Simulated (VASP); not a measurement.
# KPdO3 (Pm-3m) in VASP: notebook, part 2 of 2

VASP 6.6.1. Earlier steps stand in the parts before.

### 3 Single point, PBEsol

INCAR reads:

```
PREC     = Accurate       # precision mode
ENCUT    = 600            # plane-wave cutoff, eV
EDIFF    = 1E-6           # SCF threshold, eV
ISMEAR   = 0              # smearing method
SIGMA    = 0.05           # smearing width, eV
LREAL    = F              # projectors in reciprocal space
LASPH    = T              # aspherical terms in the spheres
NELM     = 120            # most SCF steps
ALGO     = Normal         # electronic algorithm
ISIF     = 2              # what is computed and relaxed
LWAVE    = F              # write WAVECAR
LCHARG   = F              # write CHGCAR
GGA      = PS             # functional
NBANDS   = 26             # bands
GGA_COMPAT= F
```

KPOINTS reads:

```
regular mesh
0
Gamma
  6 6 6
```

POSCAR reads:

```
KPdO3
1.0
    4.0700760000      0.0000000000      0.0000000000
    0.0000000000      4.0700760000      0.0000000000
    0.0000000000      0.0000000000      4.0700760000
K Pd O
1 1 3
Direct
    0.0000000000      0.0000000000      0.0000000000
    0.5000000000      0.5000000000      0.5000000000
    0.5000000000      0.5000000000      0.0000000000
    0.5000000000      0.0000000000      0.5000000000
    0.0000000000      0.5000000000      0.5000000000
```

Potentials or basis: VASP PAW PBE potentials, release 64 (K_sv, Pd, O).

Command:

```
$ cat potpaw_PBE.64/K_sv/POTCAR potpaw_PBE.64/Pd/POTCAR potpaw_PBE.64/O/POTCAR > POTCAR
$ mpirun -np 1 vasp_std > vasp.out
```

OUTCAR:

```text
PREC = Accurate
   ENCUT = 600
   EDIFF = 1E-6
   ISMEAR = 0
   LREAL = F
   LASPH = T
   NELM = 120
   ISIF = 2
   GGA = PS

 ion  position               nearest neighbor table
   1  0.000  0.000  0.000-   3 2.88   4 2.88   5 2.88   4 2.88   5 2.88   3 2.88   5 2.88   5 2.88
                             3 2.88   4 2.88   4 2.88   3 2.88   2 3.52   2 3.52   2 3.52   2 3.52
   2  0.500  0.500  0.500-   3 2.04   4 2.04   5 2.04   3 2.04   4 2.04   5 2.04   1 3.52   1 3.52
                             1 3.52   1 3.52   1 3.52   1 3.52   1 3.52   1 3.52
   3  0.500  0.500  0.000-   2 2.04   2 2.04   1 2.88   1 2.88   1 2.88   1 2.88
   4  0.500  0.000  0.500-   2 2.04   2 2.04   1 2.88   1 2.88   1 2.88   1 2.88
   5  0.000  0.500  0.500-   2 2.04   2 2.04   1 2.88   1 2.88   1 2.88   1 2.88

  LATTYP: Found a simple cubic cell.
 ALAT       =     4.0700760000

  Lattice vectors:

 A1 = (   4.0700760000,   0.0000000000,   0.0000000000)
 A2 = (   0.0000000000,   4.0700760000,   0.0000000000)
 A3 = (   0.0000000000,   0.0000000000,   4.0700760000)

Analysis of symmetry for initial positions (statically):
=====================================================================
[... 177 lines left out ...]
 cond. band min:       1.6917496097   @ k =   0.5000   0.3333   0.0000
 fundamental gap:      0.0449113875
 Fermi energy:         1.6634119126

 k-point     1 :       0.0000    0.0000    0.0000
  band No.  band energies     occupation
      1     -25.1973      2.00000
      2     -15.6124      2.00000
      3     -14.8010      2.00000
      4     -14.8010      2.00000
      5      -8.7931      2.00000
      6      -8.7931      2.00000
[... 569 lines left out ...]
     25      12.7688      0.00000
     26      14.0590      0.00000

------------------------ aborting loop because EDIFF is reached ----------------------------------------

  FORCE on cell =-STRESS in cart. coord.  units (eV):
  Direction    XX          YY          ZZ          XY          YZ          ZX
  --------------------------------------------------------------------------------------
  -------------------------------------------------------------------------------------
  Total       -3.6383838     -3.6383838     -3.6383838     -0.0000000     -0.0000000     -0.0000000
  in kB      -86.4592648    -86.4592648    -86.4592648     -0.0000000     -0.0000000     -0.0000000
  external PRESSURE =     -86.4592648 kB  Pullay stress =       0.0000000 kB

 VOLUME and BASIS-vectors are now :
 -----------------------------------------------------------------------------
  energy-cutoff  :      600.00
  volume of cell :       67.42
      direct lattice vectors                 reciprocal lattice vectors
     4.070076000  0.000000000  0.000000000     0.245695658  0.000000000  0.000000000
     0.000000000  4.070076000  0.000000000     0.000000000  0.245695658  0.000000000
     0.000000000  0.000000000  4.070076000     0.000000000  0.000000000  0.245695658

 POSITION                                       TOTAL-FORCE (eV/Angst)
 -----------------------------------------------------------------------------------
      0.00000      0.00000      0.00000         0.000000      0.000000      0.000000
      2.03504      2.03504      2.03504         0.000000      0.000000      0.000000
      2.03504      2.03504      0.00000         0.000000      0.000000      0.000000
      2.03504      0.00000      2.03504         0.000000      0.000000      0.000000
      0.00000      2.03504      2.03504         0.000000      0.000000      0.000000
 -----------------------------------------------------------------------------------
    total drift:                                0.000000      0.000000      0.000000

  FREE ENERGIE OF THE ION-ELECTRON SYSTEM (eV)
  ---------------------------------------------------
  free  energy   TOTEN  =       -24.9320533917 eV

  energy  without entropy=      -24.9218084743  energy(sigma->0) =      -24.92693093
```

Wall time 42 s (1 thread of AMD EPYC 7R43 (Zen 3), shared host); peak memory 0.19 GiB.

What came out:

```
Free energy            : -24.9321 eV
Pressure               : -8.6 GPa
Band gap on the k mesh : zero (an odd number of electrons rules out a gap without spin polarisation)
```

Caveat: the cell stands under tension; the PAW data sets were made with another functional, which shifts forces and pressure a little; an odd number of electrons without spin polarisation forces a metal; a magnetic or distorted state may lie lower.

### 4 Single point, LDA

INCAR reads:

```
SYSTEM = KPdO3
PREC = Accurate
ENCUT = 600
EDIFF = 1E-6
ISMEAR = 0
SIGMA = 0.05
LREAL = .FALSE.
LASPH = .TRUE.
NELM = 120
ALGO = Normal
ISIF = 2
LWAVE = .FALSE.
LCHARG = .FALSE.
NBANDS = 26
GGA_COMPAT = .FALSE.
```

KPOINTS reads:

```
Automatic mesh
0
G
  6 6 6
  0 0 0
```

POSCAR is that of step 3.

Potentials or basis: VASP PAW LDA potentials, release 64 (K_sv, Pd, O).

Command:

```
$ cat potpaw_LDA.64/K_sv/POTCAR potpaw_LDA.64/Pd/POTCAR potpaw_LDA.64/O/POTCAR > POTCAR
$ mpirun -np 1 vasp_std > vasp.out
```

It took 42 s on 1 thread of AMD EPYC 7R43 (Zen 3), shared host; peak memory 0.16 GiB.

It converged, with:

```yaml
Free_energy: -27.0070 eV
Pressure: -13.3 GPa
Band_gap_on_the_k_mesh: zero (an odd number of electrons rules out a gap without spin polarisation)
```

Levels at points of the mesh, in eV from the Fermi level:
```csv
k point,band 14,band 15,band 16,band 17,band 18,band 19,band 20,band 21,band 22,band 23
"(0.00, 0.00, 0.00)",-1.70,-1.70,-0.91,-0.91,-0.91,-0.70,-0.70,-0.70,6.14,8.21
"(0.50, 0.00, 0.00)",-1.98,-1.70,-1.28,-0.91,-0.91,0.22,0.22,1.53,8.85,9.45
"(0.50, 0.50, 0.00)",-1.31,-1.31,-0.15,-0.05,-0.02,0.11,0.11,3.91,9.75,10.30
"(0.50, 0.50, 0.50)",-0.02,-0.02,-0.02,0.22,0.22,0.22,3.91,3.91,8.82,8.82
```

Caveat: the cell stands under tension; an odd number of electrons without spin polarisation forces a metal; a magnetic or distorted state may lie lower.

### 5 Summary

| level | potentials or basis | gap on the mesh (eV) | pressure (GPa) |
| --- | --- | --- | --- |
| BLYP | VASP PAW PBE potentials, release 64 (K_sv, Pd, O) | none | 1.7 |
| PBEsol | VASP PAW PBE potentials, release 64 (K_sv, Pd, O) | none | -8.6 |
| LDA | VASP PAW LDA potentials, release 64 (K_sv, Pd, O) | none | -13.3 |

Alike in all rows: task single point; no spin polarisation; cell as given; k mesh 6 × 6 × 6; cutoff (eV) 600; smearing gaussian 0.05 eV.

Caveats: an odd number of electrons without spin polarisation forces a metal; a magnetic or distorted state may lie lower; the PAW data sets were made with another functional, which shifts forces and pressure a little (at least some runs); the cell stands under tension (at least some runs).

Absolute energies hang on the potentials; compare differences alone.

The gap in the log of VASP goes by the Fermi energy; the results here count the filled bands.